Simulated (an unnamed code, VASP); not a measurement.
**Cross-check of CsSnI3 between VASP and the unnamed code**

One calculation is typed for both programs; each brings its own data sets. How far apart do they land? The cell is generated by rule, not measured, and may not be a known phase. The structure shown is the end of the unnamed-code relaxation below.

Method: plane waves, with VASP 6.6.1 beside it; LDA, in the unnamed code.

### Step 1. Starting point

The structure is cubic, space group Pm-3m (No. 221). Conventional cell: a = 6.051 Å, b = 6.051 Å, c = 6.051 Å, α = 90.00°, β = 90.00°, γ = 90.00°. Cs has 12 I at 4.28 Å nearest. Nearest to Sn lie 6 I at 3.03 Å. I has 2 Sn at 3.03 Å and 4 Cs at 4.28 Å nearest. Farther neighbours and most contacts between anions are not listed.

### Step 2. The unnamed code: relaxation, LDA

The unnamed code runs on its PAW soft_1 files.

This run makes the geometry at which the two programs are then compared.

The input, input.yaml:

```yaml
crystal:
  lattice:
    - [12.572456, 0.0, 0.0]
    - [0.0, 12.572456, 0.0]
    - [0.0, 0.0, 12.572456]
  atoms:
    - { symbol: Cs, position: [0.25, 0.25, 0.25] }
    - { symbol: Cs, position: [0.25, 0.25, 0.75] }
    - { symbol: Cs, position: [0.25, 0.75, 0.25] }
    - { symbol: Cs, position: [0.25, 0.75, 0.75] }
    - { symbol: Cs, position: [0.75, 0.25, 0.25] }
    - { symbol: Cs, position: [0.75, 0.25, 0.75] }
    - { symbol: Cs, position: [0.75, 0.75, 0.25] }
    - { symbol: Cs, position: [0.75, 0.75, 0.75] }
    - { symbol: Sn, position: [0.0, 0.0, 0.0] }
    - { symbol: Sn, position: [0.0, 0.0, 0.5] }
    - { symbol: Sn, position: [0.0, 0.5, 0.0] }
    - { symbol: Sn, position: [0.0, 0.5, 0.5] }
    - { symbol: Sn, position: [0.5, 0.0, 0.0] }
    - { symbol: Sn, position: [0.5, 0.0, 0.5] }
    - { symbol: Sn, position: [0.5, 0.5, 0.0] }
    - { symbol: Sn, position: [0.5, 0.5, 0.5] }
    - { symbol: I, position: [0.25, 0.0, 0.0] }
    - { symbol: I, position: [0.25, 0.0, 0.5] }
    - { symbol: I, position: [0.25, 0.5, 0.0] }
    - { symbol: I, position: [0.25, 0.5, 0.5] }
    - { symbol: I, position: [0.75, 0.0, 0.0] }
    - { symbol: I, position: [0.75, 0.0, 0.5] }
    - { symbol: I, position: [0.75, 0.5, 0.0] }
    - { symbol: I, position: [0.75, 0.5, 0.5] }
    - { symbol: I, position: [0.0, 0.0, 0.25] }
    - { symbol: I, position: [0.0, 0.0, 0.75] }
    - { symbol: I, position: [0.0, 0.5, 0.25] }
    - { symbol: I, position: [0.0, 0.5, 0.75] }
    - { symbol: I, position: [0.5, 0.0, 0.25] }
    - { symbol: I, position: [0.5, 0.0, 0.75] }
    - { symbol: I, position: [0.5, 0.5, 0.25] }
    - { symbol: I, position: [0.5, 0.5, 0.75] }
    - { symbol: I, position: [0.0, 0.25, 0.0] }
    - { symbol: I, position: [0.0, 0.25, 0.5] }
    - { symbol: I, position: [0.0, 0.75, 0.0] }
    - { symbol: I, position: [0.0, 0.75, 0.5] }
    - { symbol: I, position: [0.5, 0.25, 0.0] }
    - { symbol: I, position: [0.5, 0.25, 0.5] }
    - { symbol: I, position: [0.5, 0.75, 0.0] }
    - { symbol: I, position: [0.5, 0.75, 0.5] }
kpoints:
  mp_grid: { grid: [2, 2, 2] }
hamiltonian:
  xc: lda
  pseudopotentials: { kind: paw, paw: { folder: soft_1 }, xc_functional: pbe }
scf:
  occupations: { method: fermi_dirac, width: 0.02 }
relax:
  f_tol: 0.02
  max_steps: 100
  cell: {}
```

Command:

```sh
dft run input.yaml --threads 2 --pin off --max-ram 92160MiB --backend cuda --events-out ev --progress --plain --runs-dir out --devices 1 --max-vram 13GiB
```

Numbers of over 12 decimals in the logs are rounded to 6 here.

Log:

```text
GPUs: using 1 of 1 available (devices: 1).
Engine: dft, x86_64-unknown-linux-gnu
Pseudopotentials: kind: paw
Pseudopotential: Cs, paw, valence charge 9, recommended cutoff 420 eV (normal), soft_1/Cs.paw
Pseudopotential: Sn, paw, valence charge 14, recommended cutoff 420 eV (normal), soft_1/Sn.paw
Pseudopotential: I, paw, valence charge 17, recommended cutoff 420 eV (normal), soft_1/I.paw
Functional definition: SPW92
  exchange = slater_x
  correlation = pw_c
device memory: the entry about to start is reckoned to put 9.7 GiB on a device that reports 45.7 GiB free (of which the cap on the GPU budget leaves the run 13.0 GiB)
GPU FFT provider: cuFFT
GPU libraries: cuBLAS 13.8.2, cuFFT 12.4.0, cuSOLVER 12.3.4
Crystal: 40 atoms, lattice volume = 1987.286 Å³
Basis set: ecut = 420 eV, 38911 PW (Γ)
Bands: 356, of which v1, the nominal top of the filled ones, is band 296 counted from 1 (295 counted from 0)
Symmetry: 384 space group operations
Space group: Pm-3m (ITA 221), of the structure as read, at distance tolerance 1.3e-4 Å
k-points: 4 of 8
Non-local potential: Cs, projectors of the file, l = 0: 3, l = 1: 2, l = 2: 2, l = 3: 2
Non-local potential: Sn, projectors of the file, l = 0: 2, l = 1: 2, l = 2: 2, l = 3: 1
Non-local potential: I, projectors of the file, l = 0: 2, l = 1: 2, l = 2: 2, l = 3: 1
PAW form: soft (Blöchl's): semilocal exchange-correlation on the pseudo side does not see the compensation charge
PAW frozen core: Cs, regenerated for the run's functional, and the local potential with it (the file was generated under x = pbe(κ = 0.804, μ = 0.219515), c = pbe(β = 0.066725))
PAW frozen core: Sn, regenerated for the run's functional, and the local potential with it (the file was generated under x = pbe(κ = 0.804, μ = 0.219515), c = pbe(β = 0.066725))
PAW frozen core: I, regenerated for the run's functional, and the local potential with it (the file was generated under x = pbe(κ = 0.804, μ = 0.219515), c = pbe(β = 0.066725))
PAW one-centre angular grid: Cs, 194 points (default); XC on 64 Gauss nodes
PAW one-centre angular grid: Sn, 590 points (default); XC on 64 Gauss nodes
PAW one-centre angular grid: I, 590 points (default); XC on 64 Gauss nodes
Initial density: superposition of atomic densities (chi_scale 0.1, normalization cell, long waves kept (reshape's long-wave potential 0.00 eV rms))
Initial wavefunctions: pseudopotential atomic-orbital guess
GPU buffer pool allocated for 729000 grid points (all kernels)
GPU transforms: local potential and band sums: pruned to the plane-wave sphere, on 90×90×90
Functional: x = slater, c = lda
SCF iter   1: F=—  HF=-267664.999567 eV  |F-HF|=—  |Δ(HF+E_count)|=         —  Δρ=2.36e-2  dr2=2.56e1  ethr=3.10e-3  ⟨swp⟩=6.8  Hψ=6351  notcnv=0  defer=61
preconditioner: auto → Resta (q_TF=auto, 2.230 Å⁻¹)  ε∞=3.2  [insulator: Δε(μ)=0.141 eV  Ē_g=8.961 eV  σ=0.020 eV  W_gap=0.93  n_scr=364 (ndim 8)  ℏωp=13.3 eV  f_vac=0.090  D(μ)=1.20/eV (n_scr^D=0)  ε∞_Penn≈3.2]
SCF iter   2: F=—  HF=-267656.013016 eV  |F-HF|=—  |Δ(HF+E_count)|=    8.99e0  Δρ=9.02e-3  dr2=4.95e0  ethr=3.10e-3  ⟨swp⟩=3.5  Hψ=2572  notcnv=0  defer=175
SCF iter   3: F=—  HF=-267653.854450 eV  |F-HF|=—  |Δ(HF+E_count)|=    2.16e0  Δρ=2.77e-3  dr2=6.15e-1  ethr=8.37e-4  ⟨swp⟩=3.0  Hψ=2856  notcnv=0  defer=183
SCF iter   4: F=—  HF=-267653.567762 eV  |F-HF|=—  |Δ(HF+E_count)|=   2.87e-1  Δρ=1.14e-3  dr2=4.23e-2  ethr=1.04e-4  ⟨swp⟩=3.2  Hψ=2014  notcnv=0  defer=191
SCF iter   5: F=—  HF=-267653.555048 eV  |F-HF|=—  |Δ(HF+E_count)|=   1.27e-2  Δρ=2.91e-4  dr2=2.79e-3  ethr=7.14e-6  ⟨swp⟩=2.0  Hψ=2656  notcnv=0  defer=191
SCF iter   6: F=—  HF=-267653.554027 eV  |F-HF|=—  |Δ(HF+E_count)|=   1.02e-3  Δρ=8.65e-5  dr2=1.56e-4  ethr=4.71e-7  ⟨swp⟩=3.0  Hψ=3024  notcnv=0  defer=191
SCF iter   7: F=—  HF=-267653.553833 eV  |F-HF|=—  |Δ(HF+E_count)|=   1.94e-4  Δρ=1.93e-5  dr2=7.91e-6  ethr=2.64e-8  ⟨swp⟩=2.0  Hψ=1881  notcnv=0  defer=191
SCF iter   8: F=—  HF=-267653.555112 eV  |F-HF|=—  |Δ(HF+E_count)|=   1.28e-3  Δρ=3.75e-6  dr2=4.63e-7  ethr=1.34e-9  ⟨swp⟩=2.0  Hψ=2469  notcnv=0  defer=191
SCF iter   9: F=-267653.555112 eV  HF=-267653.555112 eV  |F-HF|=2.07e-8  |Δ(HF+E_count)|=   2.98e-7  Δρ=6.96e-7  dr2=2.16e-8  ethr=1.69e-11  ⟨swp⟩=4.5  Hψ=4338  notcnv=0
SCF 1 converged in 9 iterations: F = -267653.555112 eV  dr2 = 2.16e-8
  greatest PAW one-centre occupation: 0.999 electrons in one spin orbital (limit 2), on the I atom at site 31 (counted from 0), in its partial waves of l = 2
relax step   1: F+E_penalty+E_count = -267653.55511238 eV  Δ(F+E_penalty+E_count) = +0.000e0 eV  max|allowed force component| = 4.935e-24 eV/Å  Δτ_max = 0.0000 Å  P = -1.801 GPa  Ω = 1987.286 Å³  (9 SCF iters, dr2 threshold 1.00e-7 eV, accepted)
[...]
k-point 3: bands = [... 292 lower, 3.7141, 3.7141, 3.7141, 3.7141, 8.4864, 8.4864, 8.4864, 8.4864, ... 56 higher]
--- Relaxed structure (4 steps of the walk, 4 accepted, 1 SCFs on fresh bases) ---
  F+E_penalty+E_count = -267654.87843140 eV   max|allowed force component| = 8.748e-24 eV/Å   (the final SCF, on the basis selected at the relaxed cell)
  cell:  # Å, volume = 1772.8523 Å³
    - [12.102939, 0, 0]
    - [0, 12.102939, 0]
    - [0, 0, 12.102939]
  atoms:
    - { symbol: Cs, position: [0.25, 0.25, 0.25] }
    - { symbol: Cs, position: [0.25, 0.25, 0.75] }
    - { symbol: Cs, position: [0.25, 0.75, 0.25] }
    - { symbol: Cs, position: [0.25, 0.75, 0.75] }
    - { symbol: Cs, position: [0.75, 0.25, 0.25] }
    - { symbol: Cs, position: [0.75, 0.25, 0.75] }
    - { symbol: Cs, position: [0.75, 0.75, 0.25] }
    - { symbol: Cs, position: [0.75, 0.75, 0.75] }
    - { symbol: Sn, position: [0, 0, 0] }
    - { symbol: Sn, position: [0, 0, 0.5] }
    - { symbol: Sn, position: [0, 0.5, 0] }
    - { symbol: Sn, position: [0, 0.5, 0.5] }
    - { symbol: Sn, position: [0.5, 0, 0] }
    - { symbol: Sn, position: [0.5, 0, 0.5] }
    - { symbol: Sn, position: [0.5, 0.5, 0] }
    - { symbol: Sn, position: [0.5, 0.5, 0.5] }
    - { symbol: I, position: [0.25, 0, 0] }
    - { symbol: I, position: [0.25, 0, 0.5] }
    - { symbol: I, position: [0.25, 0.5, 0] }
    - { symbol: I, position: [0.25, 0.5, 0.5] }
    - { symbol: I, position: [0.75, 0, 0] }
    - { symbol: I, position: [0.75, 0, 0.5] }
    - { symbol: I, position: [0.75, 0.5, 0] }
    - { symbol: I, position: [0.75, 0.5, 0.5] }
    - { symbol: I, position: [0, 0, 0.25] }
    - { symbol: I, position: [0, 0, 0.75] }
    - { symbol: I, position: [0, 0.5, 0.25] }
    - { symbol: I, position: [0, 0.5, 0.75] }
    - { symbol: I, position: [0.5, 0, 0.25] }
    - { symbol: I, position: [0.5, 0, 0.75] }
    - { symbol: I, position: [0.5, 0.5, 0.25] }
    - { symbol: I, position: [0.5, 0.5, 0.75] }
    - { symbol: I, position: [0, 0.25, 0] }
    - { symbol: I, position: [0, 0.25, 0.5] }
    - { symbol: I, position: [0, 0.75, 0] }
    - { symbol: I, position: [0, 0.75, 0.5] }
    - { symbol: I, position: [0.5, 0.25, 0] }
    - { symbol: I, position: [0.5, 0.25, 0.5] }
    - { symbol: I, position: [0.5, 0.75, 0] }
    - { symbol: I, position: [0.5, 0.75, 0.5] }
```

The job ended after 25 s (1 × NVIDIA H100 80GB HBM3 (shared by up to 6 runs) with 2 threads of AMD EPYC 7R13 (Zen 3), shared host; peak memory 1.5 GiB).

### Step 3. VASP: single point, LDA

The same cell, functional (in two slightly different forms), mesh and smearing now go to VASP, with its own data sets.

Lines of VASP's logs that name or quote its potential files are left out.

The input, INCAR:

```
SYSTEM = CsSnI3
PREC = Accurate
ENCUT = 500
EDIFF = 1E-06
NELM = 120
ISMEAR = -1
SIGMA = 0.02
LREAL = Auto
ALGO = Normal
GGA = CA
NBANDS = 204
LORBIT = 11
LWAVE = .FALSE.
LCHARG = .FALSE.
ISIF = 2
LASPH = .TRUE.
GGA_COMPAT = .FALSE.
KPAR = 4
```

The input, POSCAR:

```
CsSnI3
1.0
   12.1029392084      0.0000000000      0.0000000000
    0.0000000000     12.1029392084      0.0000000000
    0.0000000000      0.0000000000     12.1029392084
Cs Sn I
8 8 24
Direct
    0.2500000000      0.2500000000      0.2500000000
    0.2500000000      0.2500000000      0.7500000000
    0.2500000000      0.7500000000      0.2500000000
    0.2500000000      0.7500000000      0.7500000000
    0.7500000000      0.2500000000      0.2500000000
    0.7500000000      0.2500000000      0.7500000000
    0.7500000000      0.7500000000      0.2500000000
    0.7500000000      0.7500000000      0.7500000000
    0.0000000000      0.0000000000      0.0000000000
    0.0000000000      0.0000000000      0.5000000000
    0.0000000000      0.5000000000      0.0000000000
    0.0000000000      0.5000000000      0.5000000000
    0.5000000000      0.0000000000      0.0000000000
    0.5000000000      0.0000000000      0.5000000000
    0.5000000000      0.5000000000      0.0000000000
    0.5000000000      0.5000000000      0.5000000000
    0.2500000000      0.0000000000      0.0000000000
    0.2500000000      0.0000000000      0.5000000000
    0.2500000000      0.5000000000      0.0000000000
    0.2500000000      0.5000000000      0.5000000000
    0.7500000000      0.0000000000      0.0000000000
    0.7500000000      0.0000000000      0.5000000000
    0.7500000000      0.5000000000      0.0000000000
    0.7500000000      0.5000000000      0.5000000000
    0.0000000000      0.0000000000      0.2500000000
    0.0000000000      0.0000000000      0.7500000000
    0.0000000000      0.5000000000      0.2500000000
    0.0000000000      0.5000000000      0.7500000000
    0.5000000000      0.0000000000      0.2500000000
    0.5000000000      0.0000000000      0.7500000000
    0.5000000000      0.5000000000      0.2500000000
    0.5000000000      0.5000000000      0.7500000000
    0.0000000000      0.2500000000      0.0000000000
    0.0000000000      0.2500000000      0.5000000000
    0.0000000000      0.7500000000      0.0000000000
    0.0000000000      0.7500000000      0.5000000000
    0.5000000000      0.2500000000      0.0000000000
    0.5000000000      0.2500000000      0.5000000000
    0.5000000000      0.7500000000      0.0000000000
    0.5000000000      0.7500000000      0.5000000000
```

The input, KPOINTS:

```
Automatic mesh
0
Gamma
2 2 2
0 0 0
```

Potentials, in the order of the species: Cs_sv, Sn_d and I (LDA family, release 64).

Command:

```sh
mpirun -np 4 vasp_std
```

Log:

```text
[banner, memory and clock lines left out]
running    4 mpi-ranks, on    1 nodes
[...]
LDA part: xc-table for (Slater(with rela. corr.)+CA(PZ))
 , standard interpolation
 POSCAR, INCAR and KPOINTS ok, starting setup
[...]
entering main loop
       N       E                     dE             d eps       ncg     rms          rms(c)
DAV:   1     0.318656448598E+04    0.31866E+04   -0.13792E+05  1696   0.154E+03
DAV:   2     0.398161086590E+03   -0.27884E+04   -0.26935E+04  1880   0.340E+02
DAV:   3    -0.948792768303E+02   -0.49304E+03   -0.48174E+03  1864   0.167E+02
DAV:   4    -0.128087662835E+03   -0.33208E+02   -0.32946E+02  1840   0.469E+01
[...]
DAV:  12    -0.128080236980E+03    0.38351E-04   -0.41506E-04  2080   0.481E-02    0.102E-01
DAV:  13    -0.128080231208E+03    0.57718E-05   -0.61954E-05  1904   0.179E-02    0.240E-02
DAV:  14    -0.128080232016E+03   -0.80864E-06   -0.76903E-06  1488   0.749E-03
   1 F= -.12808023E+03 E0= -.12807536E+03  d E =-.975384E-02
```

OUTCAR, selected parts (step 3):

```text
  Total       -0.0410953     -0.0410953     -0.0410953      0.0000000      0.0000000      0.0000000
  in kB       -0.0371390     -0.0371390     -0.0371390      0.0000000      0.0000000      0.0000000
  external PRESSURE =      -0.0371390 kB  Pullay stress =       0.0000000 kB

 POSITION                                       TOTAL-FORCE (eV/Angst)
 -----------------------------------------------------------------------------------
      3.02573      3.02573      3.02573        -0.000000      0.000000     -0.000000
      3.02573      3.02573      9.07720         0.000000     -0.000000     -0.000000
      3.02573      9.07720      3.02573         0.000000     -0.000000      0.000000
      3.02573      9.07720      9.07720        -0.000000      0.000000     -0.000000
      9.07720      3.02573      3.02573         0.000000     -0.000000      0.000000
      9.07720      3.02573      9.07720         0.000000     -0.000000     -0.000000
      9.07720      9.07720      3.02573         0.000000     -0.000000     -0.000000
      9.07720      9.07720      9.07720         0.000000      0.000000     -0.000000
      0.00000      0.00000      0.00000        -0.000000      0.000000     -0.000000
      0.00000      0.00000      6.05147        -0.000000      0.000000      0.000000
      0.00000      6.05147      0.00000         0.000000     -0.000000     -0.000000
      0.00000      6.05147      6.05147         0.000000      0.000000      0.000000
      6.05147      0.00000      0.00000         0.000000     -0.000000      0.000000
      6.05147      0.00000      6.05147         0.000000     -0.000000      0.000000
[...]
-----------------------------------------------------------------------------------
    total drift:                                0.000000      0.000000      0.000000

  FREE ENERGIE OF THE ION-ELECTRON SYSTEM (eV)
  ---------------------------------------------------
  free  energy   TOTEN  =      -128.0802320164 eV

  energy  without entropy=     -128.0704781722  energy(sigma->0) =     -128.07535509

[... 3 further parts left out ...]
[key lines of the parts left out:]
E-fermi :   3.5339
```

The k-mesh is coarse for a metal.

The run ends at a pressure of 0.00 GPa.

### Step 4. Side by side

Known differences besides the potentials themselves: the two LDA forms differ slightly; the data sets hold 592 valence electrons in the unnamed code (on its PAW soft_1 files) and 352 in VASP; the cutoff is 420 eV in the unnamed code and 500 eV in VASP (PREC = Accurate, projectors in real space); VASP's log shows a relativistic correction to its local exchange, the unnamed code's none. Total energies have different zeros and are not compared.

The two programs side by side:

| quantity | unnamed code | VASP | difference |
| --- | --- | --- | --- |
| pressure (GPa) | -0.03 | 0.00 | -0.03 |

### Step 5. Outcome

- difference in pressure (single point, LDA): -0.028 GPa

In words: The difference in pressure is -0.028 GPa (single point, LDA), within the 1 GPa picked in this series as the mark of a large difference. The data sets hold unlike numbers of valence electrons (592 in the unnamed code and 352 in VASP), so part of the differences may come from the potentials. Such differences can come from data sets, numerical settings and the points named under the comparisons, not from the functional's error against experiment.

[Lines on the potential files, build, host, timing and source positions are cut from VASP's logs without a mark.]

[Logs are printed without paths, hosts, clocks, repeated set-up lines and the standing remarks that a program may print on its own settings, such as how far it seeks lower states.]

[Hosts, paths, dates, database ids (printed as entryN), source tags and the programs' standing remarks are cut or masked in the printed files.]

[VASP runs that did not converge can be left out without a line of their own.]
